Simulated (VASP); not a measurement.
# BaSi3Pd (I4mm) in VASP: single point with PBEsol

Aim: the single point of BaSi3Pd with PBEsol.

All numbers are computed with VASP 6.6.1; they aren't measurements. Logs are shortened: lines on timing, memory, paths and dates and some standing lists are left out, and cuts for length are marked.

### 1 The cell of the first run

Symmetry: I4mm, No. 107, tetragonal system. The conventional cell has a = 4.373 Å, b = 4.373 Å, c = 10.071 Å, α = 90.00°, β = 90.00°, γ = 90.00°. Within 4.4 Å of Ba (site symmetry 4mm) lie 13 Si at 3.28 to 3.94 Å and 5 Pd at 3.42 to 3.57 Å and 4 Ba at 4.37 Å. Si (site symmetry 4mm) has 1 Pd at 2.56 Å and 4 Si at 2.58 Å and 4 Ba at 3.28 Å within 3.4 Å. Si (site symmetry 2mm) has 2 Pd at 2.45 Å and 6 Si at 2.58 to 3.09 Å and 4 Ba at 3.29 to 3.38 Å within 3.4 Å. Pd (site symmetry 4mm) has 5 Si at 2.45 to 2.56 Å within 3.2 Å.

### 2 Single point, PBEsol

Contents of INCAR:

```
PREC = Accurate
ENCUT = 520
EDIFF = 1E-7
ISMEAR = 0
SIGMA = 0.15
LREAL = False
LASPH = True
NELM = 100
ALGO = Normal
ISIF = 2
LWAVE = False
LCHARG = True
GGA = PS
LELF = True
LVHAR = True
NBANDS = 43
```

Contents of KPOINTS:

```
regular mesh
0
Gamma
  11 11 5
```

Contents of POSCAR:

```
BaSi3Pd
1.0
   -4.3733297400      0.0000000000      0.0000000000
    0.0000000000     -4.3733297400      0.0000000000
    0.0000000000      0.0000000000     10.0714390954
Ba Si Pd
2 6 2
Direct
    0.5000000000      0.5000000000      0.1139727906
    1.0000000000      1.0000000000      0.6139727906
    0.0000000000      0.0000000000      0.0048504728
    0.5000000000      0.5000000000      0.5048504728
    0.0000000000      0.5000000000      0.8692395373
    0.5000000000      0.0000000000      0.3692395373
    0.5000000000      0.0000000000      0.8692395373
    0.0000000000      0.5000000000      0.3692395373
    0.5000000000      0.5000000000      0.7593976419
    1.0000000000      1.0000000000      0.2593976419
```

Potentials or basis: VASP PAW PBE potentials, release 64 (Ba_sv, Si, Pd).

Run with:

```
cat potpaw_PBE.64/Ba_sv/POTCAR potpaw_PBE.64/Si/POTCAR potpaw_PBE.64/Pd/POTCAR > POTCAR
mpirun -np 1 vasp_std > vasp.out
```

OUTCAR:

```text
PREC = Accurate
   ENCUT = 520
   EDIFF = 1E-7
   ISMEAR = 0
   LREAL = False
   LASPH = True
   NELM = 100
   ISIF = 2
   GGA = PS

 ion  position               nearest neighbor table
   1  0.500  0.500  0.114-   3 3.28   3 3.28   3 3.28   3 3.28   7 3.29   7 3.29   5 3.29   5 3.29
                             6 3.38   6 3.38   8 3.38   8 3.38  10 3.42  10 3.42  10 3.42  10 3.42
   2  0.000  0.000  0.614-   4 3.28   4 3.28   4 3.28   4 3.28   8 3.29   8 3.29   6 3.29   6 3.29
                             7 3.38   5 3.38   7 3.38   5 3.38   9 3.42   9 3.42   9 3.42   9 3.42
   3  0.000  0.000  0.005-  10 2.56   7 2.58   5 2.58   5 2.58   7 2.58   1 3.28   1 3.28   1 3.28
                             1 3.28   2 3.94
   4  0.500  0.500  0.505-   9 2.56   8 2.58   6 2.58   6 2.58   8 2.58   2 3.28   2 3.28   2 3.28
                             2 3.28   1 3.94
   5  0.000  0.500  0.869-   9 2.45   9 2.45   3 2.58   3 2.58   7 3.09   7 3.09   7 3.09   7 3.09
                             1 3.29   1 3.29   2 3.38   2 3.38
   6  0.500  0.000  0.369-  10 2.45  10 2.45   4 2.58   4 2.58   8 3.09   8 3.09   8 3.09   8 3.09
                             2 3.29   2 3.29   1 3.38   1 3.38
   7  0.500  0.000  0.869-   9 2.45   9 2.45   3 2.58   3 2.58   5 3.09   5 3.09   5 3.09   5 3.09
                             1 3.29   1 3.29   2 3.38   2 3.38
   8  0.000  0.500  0.369-  10 2.45  10 2.45   4 2.58   4 2.58   6 3.09   6 3.09   6 3.09   6 3.09
                             2 3.29   2 3.29   1 3.38   1 3.38
   9  0.500  0.500  0.759-   5 2.45   7 2.45   7 2.45   5 2.45   4 2.56   2 3.42   2 3.42   2 3.42
                             2 3.42   1 3.57
  10  0.000  0.000  0.259-   6 2.45   8 2.45   8 2.45   6 2.45   3 2.56   1 3.42   1 3.42   1 3.42
                             1 3.42   2 3.57

  LATTYP: Found a simple tetragonal cell.
 ALAT       =     4.3733297400
 C/A-ratio  =     2.3029224171

  Lattice vectors:

 A1 = (  -4.3733297400,   0.0000000000,   0.0000000000)
 A2 = (   0.0000000000,  -4.3733297400,   0.0000000000)
 A3 = (   0.0000000000,   0.0000000000,  10.0714390954)

Analysis of symmetry for initial positions (statically):
=====================================================================
 Subroutine PRICEL returns following result:

  LATTYP: Found a body centered tetragonal cell.
 ALAT       =     4.3733297400
 C/A-ratio  =     2.3029224171

  Lattice vectors:

 A1 = (  -2.1866648700,   2.1866648700,  -5.0357195477)
 A2 = (   2.1866648700,  -2.1866648700,  -5.0357195477)
[... 151 lines left out ...]
   TEBEG  =    0.0;   TEEND  =   0.0 temperature during run
   PSTRESS=    0.0 pullay stress
   NELECT =      64.0000    total number of electrons
   NUPDOWN=      -1.0000    fix difference up-down
   EMIN   =  10.00;   EMAX   =-10.00  energy-range for DOS
   EFERMI =   0.00;   METHOD = LEGACY
   ISMEAR =     0;   SIGMA  =   0.15  broadening in eV -4-tet -1-fermi 0-gaus
   EFERMI_NEDOS =   21; number of points for ismear=-14 and -15
   IALGO  =     38    algorithm
   IMIX   =      4    mixing-type and parameters
     AMIX     =   0.40;   BMIX     =  1.00
     AMIX_MAG =   1.60;   BMIX_MAG =  1.00
  volume/ion in A,a.u.               =      19.26       129.99
  Fermi-wavevector in a.u.,A,eV,Ry     =   1.133869  2.142701 17.492447  1.285659
  Thomas-Fermi vector in A             =   2.270572
   LORBIT       =      0    0 simple, 1 ext, 2 COOP (PROOUT), +10 PAW based schemes
   GGA     = PS    functional components
   LHFCALC =     F    Hartree Fock is set to
   AEXX    =    0.0000 exact exchange contribution
   IVDW    =     0    specifies the selected vdW correction
   LEPSILON=     F    determine dielectric tensor
   LRPA    =     F    only Hartree local field effects (RPA)
 non-spin polarized calculation
 Gauss-broadening in eV      SIGMA  =   0.15
  energy-cutoff  :      520.00
  volume of cell :      192.63
 maximum number of plane-waves:      5221
 NGX is ok and might be reduce to    36
   NGX = 17   NGY = 17   NGZ = 37

 number of electron      64.0000007 magnetization

 Free energy of the ion-electron system (eV)
  ---------------------------------------------------
  ext. energy  EPLUGINS =         0.00000000
  ---------------------------------------------------
  free energy    TOTEN  =       -56.35460828 eV

  energy without entropy =      -56.31032970  energy(sigma->0) =      -56.33246899

 E-fermi :   6.9719     XC(G=0): -10.8372

 val. band max:        6.9669763427   @ k =   0.4545   0.0909   0.0000
 cond. band min:       6.9726553423   @ k =   0.4545   0.0000   0.4000
 fundamental gap:      0.0056789997
 Fermi energy:         6.9719380422

 k-point     1 :       0.0000    0.0000    0.0000
  band No.  band energies     occupation
      1     -20.0003      2.00000
      2     -19.9955      2.00000
      3      -6.3417      2.00000
      4      -5.7068      2.00000
      5      -5.2906      2.00000
      6      -5.2906      2.00000
[... 1093 lines left out ...]
     42      10.5372      0.00000
     43      10.5984      0.00000

 [... further k-points ...]

------------------------ aborting loop because EDIFF is reached ----------------------------------------

  FORCE on cell =-STRESS in cart. coord.  units (eV):
  Direction    XX          YY          ZZ          XY          YZ          ZX
  --------------------------------------------------------------------------------------
  -------------------------------------------------------------------------------------
  Total        0.8712672      0.8712672      0.9860968      0.0000000      0.0000000      0.0000000
  in kB        7.2467952      7.2467952      8.2018941      0.0000000      0.0000000      0.0000000
  external PRESSURE =       7.5651615 kB  Pullay stress =       0.0000000 kB

 VOLUME and BASIS-vectors are now :
 -----------------------------------------------------------------------------
  energy-cutoff  :      520.00
  volume of cell :      192.63
      direct lattice vectors                 reciprocal lattice vectors
    -4.373329740  0.000000000  0.000000000    -0.228658724  0.000000000  0.000000000
     0.000000000 -4.373329740  0.000000000     0.000000000 -0.228658724  0.000000000
     0.000000000  0.000000000 10.071439095     0.000000000  0.000000000  0.099290676

 POSITION                                       TOTAL-FORCE (eV/Angst)
 -----------------------------------------------------------------------------------
     -2.18666     -2.18666      1.14787        -0.000000     -0.000000      0.043855
      0.00000      0.00000      6.18359         0.000000      0.000000      0.043855
      0.00000      0.00000      0.04885        -0.000000      0.000000     -0.042546
     -2.18666     -2.18666      5.08457        -0.000000      0.000000     -0.042546
      0.00000     -2.18666      8.75449        -0.000000     -0.000000     -0.010517
     -2.18666      0.00000      3.71877        -0.000000     -0.000000     -0.010517
     -2.18666      0.00000      8.75449        -0.000000     -0.000000     -0.010517
      0.00000     -2.18666      3.71877        -0.000000     -0.000000     -0.010517
     -2.18666     -2.18666      7.64823        -0.000000     -0.000000      0.019724
      0.00000      0.00000      2.61251         0.000000      0.000000      0.019724
 -----------------------------------------------------------------------------------
    total drift:                               -0.000000     -0.000000      0.000875

  FREE ENERGIE OF THE ION-ELECTRON SYSTEM (eV)
  ---------------------------------------------------
  free  energy   TOTEN  =       -56.3546082791 eV

  energy  without entropy=      -56.3103296999  energy(sigma->0) =      -56.33246899
```

OSZICAR:

```text
N       E                     dE             d eps       ncg     rms          rms(c)
DAV:   1     0.321718371301E+03    0.32172E+03   -0.27923E+04  5418   0.132E+03
DAV:   2    -0.345274333378E+02   -0.35625E+03   -0.33508E+03  6672   0.250E+02
DAV:   3    -0.579202030559E+02   -0.23393E+02   -0.22864E+02  6839   0.596E+01
DAV:   4    -0.585340768388E+02   -0.61387E+00   -0.61180E+00  7604   0.945E+00
DAV:   5    -0.585498019110E+02   -0.15725E-01   -0.15717E-01  6917   0.135E+00    0.178E+01
DAV:   6    -0.576893294509E+02    0.86047E+00   -0.21154E+01  6251   0.298E+01    0.988E+00
DAV:   7    -0.564186193269E+02    0.12707E+01   -0.63319E+00  6204   0.183E+01    0.584E+00
DAV:   8    -0.564501392655E+02   -0.31520E-01   -0.93725E-01  6126   0.372E+00    0.271E+00
DAV:   9    -0.563528194641E+02    0.97320E-01   -0.36402E-01  6425   0.415E+00    0.480E-01
DAV:  10    -0.563547744551E+02   -0.19550E-02   -0.29653E-02  6241   0.764E-01    0.333E-01
DAV:  11    -0.563547416496E+02    0.32806E-04   -0.75922E-04  7298   0.113E-01    0.138E-01
DAV:  12    -0.563546102658E+02    0.13138E-03   -0.30071E-04  6382   0.118E-01    0.754E-02
DAV:  13    -0.563546088442E+02    0.14216E-05   -0.62611E-05  6491   0.290E-02    0.864E-03
DAV:  14    -0.563546087502E+02    0.94029E-07   -0.20589E-06  6804   0.559E-03    0.862E-03
DAV:  15    -0.563546083374E+02    0.41285E-06   -0.62936E-07  6217   0.310E-03    0.146E-03
DAV:  16    -0.563546082791E+02    0.58214E-07   -0.41338E-08  3361   0.112E-03
   1 F= -.56354608E+02 E0= -.56332469E+02  d E =-.442786E-01
```

stdout:

```text
POSCAR found type information on POSCAR BaSiPd
 POSCAR found :  3 types and      10 ions
 scaLAPACK will be used
 -----------------------------------------------------------------------------
|                                                                             |
|                                                                             |
|     You enforced a specific xc type in the INCAR file but a different       |
|     I HOPE YOU KNOW WHAT YOU ARE DOING!                                     |
|                                                                             |
 -----------------------------------------------------------------------------

 LDA part: xc-table for (Slater+PW92), standard interpolation
 POSCAR, INCAR and KPOINTS ok, starting setup
 FFT: planning ... GRIDC
 FFT: planning ... GRID_SOFT
 FFT: planning ... GRID
 WAVECAR not read
 entering main loop
```

Wall time 5.8 min (1 thread of Intel Xeon Platinum 8488C (Sapphire Rapids), shared host); peak memory 0.62 GiB.

What came out:

- Free energy: -56.3546 eV
- Pressure: 0.8 GPa
- Largest force: 0.044 eV/Å
- Band gap on the k mesh: zero (bands 32 and 33 overlap by 1.42 eV)

Forces on the atoms (eV/Å):
```
Ba   0.000  0.000  0.044
Ba   0.000  0.000  0.044
Si   0.000  0.000 -0.043
Si   0.000  0.000 -0.043
Si   0.000  0.000 -0.011
Si   0.000  0.000 -0.011
Si   0.000  0.000 -0.011
Si   0.000  0.000 -0.011
Pd   0.000  0.000  0.020
Pd   0.000  0.000  0.020
```

Levels at points of the mesh, in eV from the Fermi level:
| k point | band 29 | band 30 | band 31 | band 32 | band 33 | band 34 | band 35 | band 36 |
| --- | --- | --- | --- | --- | --- | --- | --- | --- |
| (0.00, 0.00, 0.00) | -2.28 | -0.32 | 0.87 | 0.87 | 0.92 | 1.25 | 1.46 | 1.46 |

Caveat: the PAW data sets were made with another functional, which shifts forces and pressure a little; spin-orbit coupling is left out, which moves the levels of the heavy elements.
